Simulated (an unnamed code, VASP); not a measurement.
One calculation of NbRu, two programs

```
CELL_PARAMETERS angstrom
3.02522 0.00000 0.00000
0.00000 3.02522 0.00000
0.00000 0.00000 3.38251
ATOMIC_POSITIONS crystal
Nb 0.00000 0.00000 0.00000
Ru 0.50000 0.50000 0.50000
```

Alike in both runs: functional PBEsol; k mesh 14 × 14 × 12; occupations gaussian, width 0.1 eV; no spin polarisation.

The unnamed code relaxed the structure, and its values are those at the end. VASP's run is a single point on that final structure, the one shown.

```csv
,VASP,unnamed code
version,VASP 6.6.1,unnamed code
potentials or method,"VASP PAW PBE potentials, release 64 (Nb_sv, Ru_pv)","scalar-relativistic, plane waves, PAW"
plane-wave cutoff (eV),520,420
valence electrons in the cell,27,29
```

VASP gave:

| Quantity | Value |
| --- | --- |
| gap on the k mesh at the Fermi level (eV) | none |
| pressure (GPa) | -0.2 |

What did the unnamed code give for the same quantities?

gap on the k mesh at the Fermi level (eV): none; pressure (GPa): 0.0.

A gap of «none» marks a metal or a gap that the smearing closes. The functional is the same, so the differences come from potentials, cutoffs and numerics. The two sets of potentials don't hold the same shells in valence.

Caveats: the PAW data sets were made with another functional, which shifts forces and pressure a little (VASP).

Time and hardware:

|  | unnamed code | VASP |
| --- | --- | --- |
| wall time | 60 s | not given |
| run on | 1 thread | 1 core |
| processor | not recorded | Intel Xeon Platinum 8488C (Sapphire Rapids) |
| launch command | `dft run input.yaml --threads 1 --pin off --max-ram 2560MiB --backend cpu --events-out ev --progress --plain --runs-dir out` | `mpirun -np 1 vasp_std > vasp.out` |

Each run was timed once on a host shared with other jobs, which can slow it. The unnamed code's time covers its whole relaxation, of 6 steps. The unnamed code was a development build. These times show the scale of the cost.
